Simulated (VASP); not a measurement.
## YPt under strain

How does the pressure of YPt answer to a change of volume? The bands are shown for each cell. All runs use PBEsol. Left out of this account: 1 further run (self-consistent run: a reference on another mesh). The start is a computed cell from the Materials Project.

Method: PBEsol; plane waves and PAW (Y_sv, Pt), in VASP 6.6.1.

Report form: the programs' logs are mostly left out.

### Step 1. Set-up

It takes space group Pnma (No. 62, orthorhombic). The conventional cell has a = 7.046 Å, b = 4.514 Å, c = 5.552 Å, α = 90.00°, β = 90.00°, γ = 90.00°. Y has 7 Pt at 2.87 to 3.02 Å nearest. Pt has 7 Y at 2.87 to 3.02 Å and 2 Pt at 2.89 Å nearest. Farther neighbours are not listed.

Coordinates:

```xyz
8
Lattice="7.0462 0.0000 0.0000 0.0000 4.5137 0.0000 0.0000 0.0000 5.5521" Properties=species:S:1:pos:R:3 pbc="T T T"
Y     1.2823    1.1284    3.5513
Y     5.7640    3.3853    2.0008
Y     2.2408    3.3853    0.7753
Y     4.8054    1.1284    4.7769
Pt    0.3019    1.1284    0.8488
Pt    6.7444    3.3853    4.7033
Pt    3.2213    3.3853    3.6249
Pt    3.8250    1.1284    1.9273
```

### Step 2. Bands, cell as listed

The mesh alone shows little of the dispersion and can miss band extrema, so KPOINTS_OPT adds a path through the symmetry points after the self-consistent cycle. PBEsol restores the gradient expansion of exchange and is tuned for the cells of solids.

INCAR

```
SYSTEM = YPt
PREC = Accurate
ENCUT = 400
EDIFF = 1E-06
NELM = 100
ISMEAR = -1
SIGMA = 0.05
LREAL = .FALSE.
ALGO = Normal
GGA = PS
NBANDS = 64
LASPH = .TRUE.
LORBIT = 11
LWAVE = .FALSE.
LCHARG = .FALSE.
KPAR = 8
```

POSCAR

```
YPt
1.0
    7.0462340500      0.0000000000      0.0000000000
    0.0000000000      4.5136933400      0.0000000000
    0.0000000000      0.0000000000      5.5521317500
Y Pt
4 4
Direct
    0.1819799900      0.2500000000      0.6396335300
    0.8180200100      0.7500000000      0.3603664700
    0.3180200100      0.7500000000      0.1396335300
    0.6819799900      0.2500000000      0.8603664700
    0.0428388100      0.2500000000      0.1528810400
    0.9571611900      0.7500000000      0.8471189600
    0.4571611900      0.7500000000      0.6528810400
    0.5428388100      0.2500000000      0.3471189600
```

KPOINTS

```
Automatic mesh
0
Gamma
5 7 6
0 0 0
```

KPOINTS_OPT

```
Line mode
12
Line-mode
Reciprocal
  0.00000000   0.00000000   0.00000000 GAMMA
  0.00000000   0.50000000   0.00000000 X

  0.00000000   0.50000000   0.00000000 X
  0.00000000   0.50000000   0.50000000 S

  0.00000000   0.50000000   0.50000000 S
  0.00000000   0.00000000   0.50000000 Y

  0.00000000   0.00000000   0.50000000 Y
  0.00000000   0.00000000   0.00000000 GAMMA

  0.00000000   0.00000000   0.00000000 GAMMA
  0.50000000   0.00000000   0.00000000 Z

  0.50000000   0.00000000   0.00000000 Z
  0.50000000   0.50000000   0.00000000 U

  0.50000000   0.50000000   0.00000000 U
  0.50000000   0.50000000   0.50000000 R

  0.50000000   0.50000000   0.50000000 R
  0.50000000   0.00000000   0.50000000 T

  0.50000000   0.00000000   0.50000000 T
  0.50000000   0.00000000   0.00000000 Z

  0.00000000   0.00000000   0.50000000 Y
  0.50000000   0.00000000   0.50000000 T

  0.50000000   0.50000000   0.00000000 U
  0.00000000   0.50000000   0.00000000 X

  0.00000000   0.50000000   0.50000000 S
  0.50000000   0.50000000   0.50000000 R
```

The projector-augmented-wave data sets are Y_sv and Pt (PBE family, release 64).

The run is started by

```
> mpirun -np 8 vasp_std
```

The job ended after 85 s (8 MPI ranks of Intel Xeon 6975P-C (Granite Rapids), shared host; peak memory 5 GiB; 9.5 min of CPU time).

Spin-orbit coupling is off here; with elements this heavy it splits and shifts levels by tenths of an eV or more. The PAW data sets were made with PBE, which is usual practice but a small mismatch for other functionals. At this level the cell is under a tension of 3.5 GPa, so at these settings it is away from equilibrium.

This step gave:

```
SCF cycles              : 14
electrons               : 84
bands                   : 64
irreducible k-points    : 48
symmetry operations     : 8
free energy (TOTEN)     : -64.9607 eV
energy at zero smearing : -64.9421 eV
Fermi energy            : 6.009 eV
pressure                : -3.451 GPa
metallic                : yes
```

The electronic bands at the labelled points (eV, zero at the Fermi level; # counts the bands kept):

```
          point    #23    #24    #25    #26    #27    #28   #29   #30
              Γ  -1.92  -1.69  -0.69  -0.37  -0.28   0.05  1.41  1.66
0.55 of the way  -1.71  -1.43  -0.75  -0.08  -0.01   0.66  0.73  0.81
              X  -1.91  -1.91   0.03   0.03   0.31   0.31  0.84  0.84
0.55 of the way  -1.79  -1.79  -0.72  -0.72   0.21   0.21  0.96  0.96
              S  -1.77  -1.77  -1.02  -1.02   0.47   0.47  0.58  0.58
0.55 of the way  -1.44  -1.44  -0.66  -0.66  -0.01  -0.01  0.93  0.93
              Y  -1.52  -1.52  -0.57  -0.57   0.18   0.18  1.08  1.08
0.45 of the way  -1.65  -1.61  -1.27  -0.46  -0.27   1.11  1.11  1.19
              Γ  -1.92  -1.69  -0.69  -0.37  -0.28   0.05  1.41  1.66
0.45 of the way  -1.87  -1.70  -0.50  -0.05   0.12   0.29  1.40  1.53
              Z  -1.75  -1.75   0.19   0.19   0.70   0.70  1.10  1.10
0.55 of the way  -1.81  -1.81  -0.37  -0.37   0.86   0.86  1.03  1.03
              U  -2.13  -2.13   0.37   0.37   0.37   0.37  1.25  1.25
0.55 of the way  -2.08  -2.08  -0.21  -0.21  -0.21  -0.21  1.54  1.54
              R  -2.01  -2.01  -0.70  -0.70  -0.70  -0.70  1.79  1.79
0.45 of the way  -2.13  -2.13  -0.76  -0.76   0.25   0.25  1.27  1.27
              T  -2.18  -2.18   0.38   0.38   0.78   0.78  1.16  1.16
0.55 of the way  -1.89  -1.89   0.29   0.29   0.52   0.52  1.11  1.11
              Z  -1.75  -1.75   0.19   0.19   0.70   0.70  1.10  1.10
      jump to Y  -1.52  -1.52  -0.57  -0.57   0.18   0.18  1.08  1.08
0.45 of the way  -1.97  -1.97   0.14   0.14   0.26   0.26  1.06  1.06
              T  -2.18  -2.18   0.38   0.38   0.78   0.78  1.16  1.16
      jump to U  -2.13  -2.13   0.37   0.37   0.37   0.37  1.25  1.25
0.45 of the way  -2.08  -2.08   0.29   0.29   0.36   0.36  0.92  0.92
              X  -1.91  -1.91   0.03   0.03   0.31   0.31  0.84  0.84
      jump to S  -1.77  -1.77  -1.02  -1.02   0.47   0.47  0.58  0.58
```

Of the projections kept (Y, Pt), the largest for each band there; the rest of the weight can lie on other orbitals:

| point | #23 | #24 | #25 | #26 | #27 | #28 | #29 | #30 |
| --- | --- | --- | --- | --- | --- | --- | --- | --- |
| Γ | Pt 0.93 | Pt 0.72 | Y 0.51 | Pt 0.51 | Y 0.68 | Y 0.60 | Y 0.61 | Y 0.68 |
| X | Pt 0.84 | Pt 0.84 | Y 0.60 | Y 0.60 | Y 0.59 | Y 0.59 | Y 0.67 | Y 0.67 |
| S | Pt 0.82 | Pt 0.82 | Pt 0.66 | Pt 0.66 | Y 0.63 | Y 0.63 | Y 0.58 | Y 0.58 |
| Y | Pt 0.82 | Pt 0.82 | Pt 0.56 | Pt 0.56 | Y 0.68 | Y 0.68 | Y 0.62 | Y 0.62 |
| Γ | Pt 0.93 | Pt 0.72 | Y 0.51 | Pt 0.51 | Y 0.68 | Y 0.60 | Y 0.61 | Y 0.68 |
| Z | Pt 0.74 | Pt 0.74 | Y 0.51 | Y 0.51 | Y 0.66 | Y 0.66 | Y 0.63 | Y 0.63 |

Force by atom:

| atom | x (eV/Å) | y (eV/Å) | z (eV/Å) | size |
| --- | --- | --- | --- | --- |
| Y1 | 0.0127 | 0.0000 | 0.0187 | 0.0226 |
| Y2 | -0.0127 | 0.0000 | -0.0187 | 0.0226 |
| Y3 | -0.0127 | 0.0000 | 0.0187 | 0.0226 |
| Y4 | 0.0127 | 0.0000 | -0.0187 | 0.0226 |
| Pt5 | -0.0364 | 0.0000 | -0.0756 | 0.0839 |
| Pt6 | 0.0364 | 0.0000 | 0.0756 | 0.0839 |
| Pt7 | 0.0364 | 0.0000 | -0.0756 | 0.0839 |
| Pt8 | -0.0364 | 0.0000 | 0.0756 | 0.0839 |

There is no gap at this level.

### Step 3. Bands, volume times 1.04

The cell is expanded evenly, with fractional positions held.

INCAR is that of step 2.

Changes to POSCAR since step 2:

```diff
@@ -2,5 +2,5 @@
 1.0
-    7.0462340500      0.0000000000      0.0000000000
-    0.0000000000      4.5136933400      0.0000000000
-    0.0000000000      0.0000000000      5.5521317500
+    7.1389582893      0.0000000000      0.0000000000
+    0.0000000000      4.5730908534      0.0000000000
+    0.0000000000      0.0000000000      5.6251944938
 Y Pt
```

KPOINTS is that of step 2.

KPOINTS_OPT is that of step 2.

The run is started by

```
> mpirun -np 8 vasp_std
```

It took 85 s on 8 MPI ranks; peak memory 5.1 GiB.

This step gave:

```yaml
free_energy_toten: -64.7264 eV
energy_at_zero_smearing: -64.7066 eV
fermi_energy: 5.654 eV
pressure: -7.157 GPa
```

Electronic bands along the path, in eV, zero at the Fermi level; # counts the bands kept:

```
          point    #23    #24    #25    #26    #27    #28   #29   #30
              Γ  -1.86  -1.66  -0.67  -0.34  -0.23   0.07  1.34  1.62
0.45 of the way  -1.72  -1.43  -0.88  -0.15   0.23   0.54  0.64  0.82
              X  -1.86  -1.86   0.02   0.02   0.29   0.29  0.82  0.82
0.55 of the way  -1.74  -1.74  -0.71  -0.71   0.22   0.22  0.90  0.90
              S  -1.73  -1.73  -1.00  -1.00   0.44   0.44  0.56  0.56
0.45 of the way  -1.46  -1.46  -0.62  -0.62  -0.13  -0.13  0.91  0.91
              Y  -1.50  -1.50  -0.57  -0.57   0.20   0.20  1.06  1.06
0.45 of the way  -1.62  -1.56  -1.27  -0.42  -0.22   1.08  1.10  1.14
              Γ  -1.86  -1.66  -0.67  -0.34  -0.23   0.07  1.34  1.62
0.45 of the way  -1.82  -1.66  -0.50  -0.02   0.12   0.28  1.34  1.49
              Z  -1.70  -1.70   0.16   0.16   0.69   0.69  1.07  1.07
0.45 of the way  -1.75  -1.75  -0.31  -0.31   0.84   0.84  1.02  1.02
              U  -2.05  -2.05   0.37   0.37   0.37   0.37  1.21  1.21
0.55 of the way  -2.01  -2.01  -0.22  -0.22  -0.22  -0.22  1.49  1.49
              R  -1.95  -1.95  -0.70  -0.70  -0.70  -0.70  1.74  1.74
0.55 of the way  -2.15  -2.15  -0.54  -0.54   0.40   0.40  1.19  1.19
              T  -2.11  -2.11   0.39   0.39   0.78   0.78  1.13  1.13
0.55 of the way  -1.85  -1.85   0.28   0.28   0.52   0.52  1.08  1.08
              Z  -1.70  -1.70   0.16   0.16   0.69   0.69  1.07  1.07
      jump to Y  -1.50  -1.50  -0.57  -0.57   0.20   0.20  1.06  1.06
0.45 of the way  -1.91  -1.91   0.13   0.13   0.28   0.28  1.03  1.03
              T  -2.11  -2.11   0.39   0.39   0.78   0.78  1.13  1.13
      jump to U  -2.05  -2.05   0.37   0.37   0.37   0.37  1.21  1.21
0.45 of the way  -2.01  -2.01   0.27   0.27   0.35   0.35  0.90  0.90
              X  -1.86  -1.86   0.02   0.02   0.29   0.29  0.82  0.82
      jump to S  -1.73  -1.73  -1.00  -1.00   0.44   0.44  0.56  0.56
```

Of the projections kept (Y, Pt), the largest for each band there; the rest of the weight can lie on other orbitals:

| point | #23 | #24 | #25 | #26 | #27 | #28 | #29 | #30 |
| --- | --- | --- | --- | --- | --- | --- | --- | --- |
| Γ | Pt 0.94 | Pt 0.73 | Y 0.50 | Pt 0.51 | Y 0.69 | Y 0.60 | Y 0.61 | Y 0.68 |
| X | Pt 0.85 | Pt 0.85 | Y 0.60 | Y 0.60 | Y 0.59 | Y 0.59 | Y 0.67 | Y 0.67 |
| S | Pt 0.83 | Pt 0.83 | Pt 0.67 | Pt 0.67 | Y 0.63 | Y 0.63 | Y 0.58 | Y 0.58 |
| Y | Pt 0.83 | Pt 0.83 | Pt 0.57 | Pt 0.57 | Y 0.69 | Y 0.69 | Y 0.63 | Y 0.63 |
| Γ | Pt 0.94 | Pt 0.73 | Y 0.50 | Pt 0.51 | Y 0.69 | Y 0.60 | Y 0.61 | Y 0.68 |
| Z | Pt 0.75 | Pt 0.75 | Y 0.51 | Y 0.51 | Y 0.66 | Y 0.66 | Y 0.63 | Y 0.63 |

Force by atom:

| atom | x (eV/Å) | y (eV/Å) | z (eV/Å) | size |
| --- | --- | --- | --- | --- |
| Y1 | 0.039 | 0.000 | 0.009 | 0.040 |
| Y2 | -0.039 | 0.000 | -0.009 | 0.040 |
| Y3 | -0.039 | 0.000 | 0.009 | 0.040 |
| Y4 | 0.039 | 0.000 | -0.009 | 0.040 |
| Pt5 | -0.049 | 0.000 | -0.129 | 0.138 |
| Pt6 | 0.049 | 0.000 | 0.129 | 0.138 |
| Pt7 | 0.049 | 0.000 | -0.129 | 0.138 |
| Pt8 | -0.049 | 0.000 | 0.129 | 0.138 |

 The pressure is -7.16 GPa.

Between step 2 and this run (cell volume +4.0 %) the value for the pressure moves from -3.45 GPa to -7.16 GPa.

### Step 4. Bands, volume times 1.08

INCAR is that of step 3.

Changes to POSCAR since step 3:

```diff
@@ -2,5 +2,5 @@
 1.0
-    7.1389582893      0.0000000000      0.0000000000
-    0.0000000000      4.5730908534      0.0000000000
-    0.0000000000      0.0000000000      5.6251944938
+    7.2293344441      0.0000000000      0.0000000000
+    0.0000000000      4.6309842252      0.0000000000
+    0.0000000000      0.0000000000      5.6964070472
 Y Pt
```

KPOINTS is that of step 3.

KPOINTS_OPT is that of step 3.

The run is started by

```
> mpirun -np 8 vasp_std
```

Wall time 85 s (8 MPI ranks); peak memory 5.2 GiB.

This step gave:

* SCF cycles: 15
* free energy (TOTEN): -64.3457 eV
* energy at zero smearing: -64.3247 eV
* Fermi energy: 5.325 eV
* pressure: -10.12 GPa

Electronic bands along the path, in eV, zero at the Fermi level; # counts the bands kept:

| point | #23 | #24 | #25 | #26 | #27 | #28 | #29 | #30 |
| --- | --- | --- | --- | --- | --- | --- | --- | --- |
| Γ | -1.80 | -1.62 | -0.65 | -0.32 | -0.18 | 0.08 | 1.28 | 1.58 |
| 0.55 of the way | -1.65 | -1.41 | -0.74 | -0.04 | -0.04 | 0.64 | 0.67 | 0.78 |
| X | -1.81 | -1.81 | 0.00 | 0.00 | 0.28 | 0.28 | 0.80 | 0.80 |
| 0.55 of the way | -1.70 | -1.70 | -0.70 | -0.70 | 0.22 | 0.22 | 0.85 | 0.85 |
| S | -1.68 | -1.68 | -0.98 | -0.98 | 0.41 | 0.41 | 0.54 | 0.54 |
| 0.45 of the way | -1.44 | -1.44 | -0.61 | -0.61 | -0.14 | -0.14 | 0.89 | 0.89 |
| Y | -1.48 | -1.48 | -0.57 | -0.57 | 0.22 | 0.22 | 1.04 | 1.04 |
| 0.45 of the way | -1.60 | -1.52 | -1.27 | -0.39 | -0.17 | 1.04 | 1.09 | 1.09 |
| Γ | -1.80 | -1.62 | -0.65 | -0.32 | -0.18 | 0.08 | 1.28 | 1.58 |
| 0.45 of the way | -1.77 | -1.63 | -0.49 | 0.01 | 0.13 | 0.27 | 1.29 | 1.45 |
| Z | -1.66 | -1.66 | 0.13 | 0.13 | 0.67 | 0.67 | 1.03 | 1.03 |
| 0.45 of the way | -1.71 | -1.71 | -0.30 | -0.30 | 0.83 | 0.83 | 0.99 | 0.99 |
| U | -1.99 | -1.99 | 0.36 | 0.36 | 0.36 | 0.36 | 1.18 | 1.18 |
| 0.45 of the way | -1.96 | -1.96 | -0.08 | -0.08 | -0.08 | -0.08 | 1.37 | 1.37 |
| R | -1.89 | -1.89 | -0.71 | -0.71 | -0.71 | -0.71 | 1.68 | 1.68 |
| 0.45 of the way | -2.02 | -2.02 | -0.74 | -0.74 | 0.25 | 0.25 | 1.21 | 1.21 |
| T | -2.04 | -2.04 | 0.40 | 0.40 | 0.78 | 0.78 | 1.10 | 1.10 |
| 0.45 of the way | -1.86 | -1.86 | 0.36 | 0.36 | 0.48 | 0.48 | 1.06 | 1.06 |
| Z | -1.66 | -1.66 | 0.13 | 0.13 | 0.67 | 0.67 | 1.03 | 1.03 |
| jump to Y | -1.48 | -1.48 | -0.57 | -0.57 | 0.22 | 0.22 | 1.04 | 1.04 |
| 0.55 of the way | -1.93 | -1.93 | 0.30 | 0.30 | 0.32 | 0.32 | 1.00 | 1.00 |
| T | -2.04 | -2.04 | 0.40 | 0.40 | 0.78 | 0.78 | 1.10 | 1.10 |
| jump to U | -1.99 | -1.99 | 0.36 | 0.36 | 0.36 | 0.36 | 1.18 | 1.18 |
| 0.45 of the way | -1.95 | -1.95 | 0.26 | 0.26 | 0.33 | 0.33 | 0.88 | 0.88 |
| X | -1.81 | -1.81 | 0.00 | 0.00 | 0.28 | 0.28 | 0.80 | 0.80 |
| jump to S | -1.68 | -1.68 | -0.98 | -0.98 | 0.41 | 0.41 | 0.54 | 0.54 |

Of the projections kept (Y, Pt), the largest for each band there; the rest of the weight can lie on other orbitals:

```
point      #23      #24      #25      #26     #27     #28     #29     #30
    Γ  Pt 0.94  Pt 0.74   Y 0.50  Pt 0.51  Y 0.70  Y 0.60  Y 0.61  Y 0.68
    X  Pt 0.86  Pt 0.86   Y 0.59   Y 0.59  Y 0.59  Y 0.59  Y 0.67  Y 0.67
    S  Pt 0.84  Pt 0.84  Pt 0.67  Pt 0.67  Y 0.63  Y 0.63  Y 0.58  Y 0.58
    Y  Pt 0.84  Pt 0.84  Pt 0.57  Pt 0.57  Y 0.69  Y 0.69  Y 0.63  Y 0.63
    Γ  Pt 0.94  Pt 0.74   Y 0.50  Pt 0.51  Y 0.70  Y 0.60  Y 0.61  Y 0.68
    Z  Pt 0.76  Pt 0.76   Y 0.51   Y 0.51  Y 0.67  Y 0.67  Y 0.63  Y 0.63
```

Force by atom:

| atom | x (eV/Å) | y (eV/Å) | z (eV/Å) | size |
| --- | --- | --- | --- | --- |
| Y1 | 0.060 | 0.000 | 0.000 | 0.060 |
| Y2 | -0.060 | 0.000 | 0.000 | 0.060 |
| Y3 | -0.060 | 0.000 | 0.000 | 0.060 |
| Y4 | 0.060 | 0.000 | 0.000 | 0.060 |
| Pt5 | -0.056 | 0.000 | -0.165 | 0.174 |
| Pt6 | 0.056 | 0.000 | 0.165 | 0.174 |
| Pt7 | 0.056 | 0.000 | -0.165 | 0.174 |
| Pt8 | -0.056 | 0.000 | 0.165 | 0.174 |

 The pressure is -10.12 GPa.

For the pressure, step 2 gave -3.45 GPa; this run, with cell volume +8.0 %, gives -10.1 GPa.

### Step 5. Bands, sheared, principal strains -1.5, +0.2, +1.3 %

The cell is sheared at fixed volume, which lowers its symmetry.

INCAR is that of step 4.

Changes to POSCAR since step 4:

```diff
@@ -2,5 +2,5 @@
 1.0
-    7.2293344441      0.0000000000      0.0000000000
-    0.0000000000      4.6309842252      0.0000000000
-    0.0000000000      0.0000000000      5.6964070472
+    7.0800950000     -0.0046240000      0.0348700000
+   -0.0029620000      4.4481520000     -0.0184830000
+    0.0274760000     -0.0227350000      5.6072280000
 Y Pt
```

KPOINTS is that of step 4.

KPOINTS_OPT

```
Line mode
12
Line-mode
Reciprocal
  0.00000000  -0.50000000   0.00000000 X
  0.00000000   0.00000000   0.00000000 GAMMA

  0.00000000   0.00000000   0.00000000 GAMMA
  0.50000000   0.00000000   0.00000000 Y

  0.50000000  -0.50000000   0.00000000 L
  0.00000000   0.00000000   0.00000000 GAMMA

  0.00000000   0.00000000   0.00000000 GAMMA
  0.00000000   0.00000000   0.50000000 Z

  0.00000000  -0.50000000   0.50000000 N
  0.00000000   0.00000000   0.00000000 GAMMA

  0.00000000   0.00000000   0.00000000 GAMMA
  0.50000000   0.00000000   0.50000000 M

  0.50000000  -0.50000000   0.50000000 R
  0.00000000   0.00000000   0.00000000 GAMMA
```

The run is started by

```
> mpirun -np 8 vasp_std
```

It took 1.7 min on 8 MPI ranks; peak memory 8.4 GiB; 11 min of CPU time.

The path and its labels are those of the sheared lattice, so a letter need not mean the same point as in the unstrained cell.

This step gave:

| Property | Result |
| --- | --- |
| irreducible k-points | 106 |
| symmetry operations | 2 |
| free energy (TOTEN) | -64.9480 eV |
| energy at zero smearing | -64.9268 eV |
| Fermi energy | 6.020 eV |
| pressure | -3.272 GPa |

Electronic bands along the path, in eV, zero at the Fermi level; # counts the bands kept:

| point | #23 | #24 | #25 | #26 | #27 | #28 | #29 | #30 |
| --- | --- | --- | --- | --- | --- | --- | --- | --- |
| X | -1.96 | -1.96 | 0.04 | 0.05 | 0.28 | 0.28 | 0.80 | 0.81 |
| 0.45 of the way | -1.73 | -1.41 | -0.73 | -0.07 | 0.03 | 0.62 | 0.67 | 0.81 |
| Γ | -1.96 | -1.71 | -0.74 | -0.35 | -0.19 | -0.01 | 1.31 | 1.71 |
| 0.55 of the way | -1.85 | -1.72 | -0.41 | 0.09 | 0.15 | 0.44 | 1.35 | 1.51 |
| Y | -1.76 | -1.75 | 0.12 | 0.15 | 0.83 | 0.83 | 1.07 | 1.09 |
| jump to L | -2.11 | -2.10 | 0.33 | 0.37 | 0.37 | 0.40 | 1.16 | 1.19 |
| 0.55 of the way | -1.84 | -1.53 | -0.58 | 0.06 | 0.07 | 0.67 | 0.75 | 1.02 |
| Γ | -1.96 | -1.71 | -0.74 | -0.35 | -0.19 | -0.01 | 1.31 | 1.71 |
| 0.55 of the way | -1.69 | -1.60 | -1.33 | -0.44 | -0.18 | 1.02 | 1.10 | 1.21 |
| Z | -1.57 | -1.56 | -0.62 | -0.59 | 0.25 | 0.26 | 1.00 | 1.01 |
| jump to N | -1.79 | -1.76 | -1.10 | -1.09 | 0.39 | 0.43 | 0.58 | 0.61 |
| 0.55 of the way | -1.79 | -1.50 | -1.00 | -0.38 | 0.06 | 0.23 | 0.92 | 1.18 |
| Γ | -1.96 | -1.71 | -0.74 | -0.35 | -0.19 | -0.01 | 1.31 | 1.71 |
| 0.55 of the way | -1.90 | -1.85 | -0.51 | 0.09 | 0.37 | 0.77 | 1.04 | 1.26 |
| M | -2.16 | -2.14 | 0.47 | 0.48 | 0.72 | 0.76 | 1.10 | 1.12 |
| jump to R | -2.01 | -2.00 | -0.74 | -0.71 | -0.70 | -0.68 | 1.73 | 1.75 |
| 0.45 of the way | -1.82 | -1.68 | -1.03 | -0.46 | 0.35 | 0.58 | 0.76 | 1.06 |
| Γ | -1.96 | -1.71 | -0.74 | -0.35 | -0.19 | -0.01 | 1.31 | 1.71 |

Of the projections kept (Y, Pt), the largest for each band there; the rest of the weight can lie on other orbitals:

```
point      #23      #24      #25      #26     #27     #28     #29     #30
    X  Pt 0.83  Pt 0.83   Y 0.60   Y 0.60  Y 0.59  Y 0.59  Y 0.67  Y 0.67
    Γ  Pt 0.93  Pt 0.72   Y 0.50  Pt 0.52  Y 0.68  Y 0.59  Y 0.61  Y 0.67
    Y  Pt 0.75  Pt 0.74   Y 0.52   Y 0.51  Y 0.66  Y 0.66  Y 0.61  Y 0.63
    L  Pt 0.88  Pt 0.88   Y 0.63   Y 0.63  Y 0.63  Y 0.63  Y 0.66  Y 0.66
    Γ  Pt 0.93  Pt 0.72   Y 0.50  Pt 0.52  Y 0.68  Y 0.59  Y 0.61  Y 0.67
    Z  Pt 0.82  Pt 0.82  Pt 0.56  Pt 0.57  Y 0.68  Y 0.68  Y 0.63  Y 0.63
```

Force by atom:

```
atom  x (eV/Å)  y (eV/Å)  z (eV/Å)    size
  Y1   -0.0209    0.0026   -0.0062  0.0219
  Y2    0.0209   -0.0026    0.0062  0.0219
  Y3    0.0153    0.0029   -0.0072  0.0172
  Y4   -0.0153   -0.0029    0.0072  0.0172
 Pt5   -0.0217    0.0207   -0.0445  0.0537
 Pt6    0.0217   -0.0207    0.0445  0.0537
 Pt7    0.0168    0.0219   -0.0561  0.0625
 Pt8   -0.0168   -0.0219    0.0561  0.0625
```

 The pressure is -3.27 GPa, and the symmetry operations fall from 8 to 2.

(Part 1 of 2 ends here.)

[Lines on the potential files, build, host, timing and source positions are cut from VASP's logs without a mark.]

[Logs are printed without paths, hosts, clocks, repeated set-up lines and the standing remarks that a program may print on its own settings, such as how far it seeks lower states.]

[Hosts, paths, dates, database ids (printed as entryN), source tags and the programs' standing remarks are cut or masked in the printed files.]

[A measured line is paired with the nearest computed mode of its activity, which favours agreement.]

[In band tables of VASP the shares of atoms and orbitals are scaled to a sum of 1 inside the atoms' spheres.]
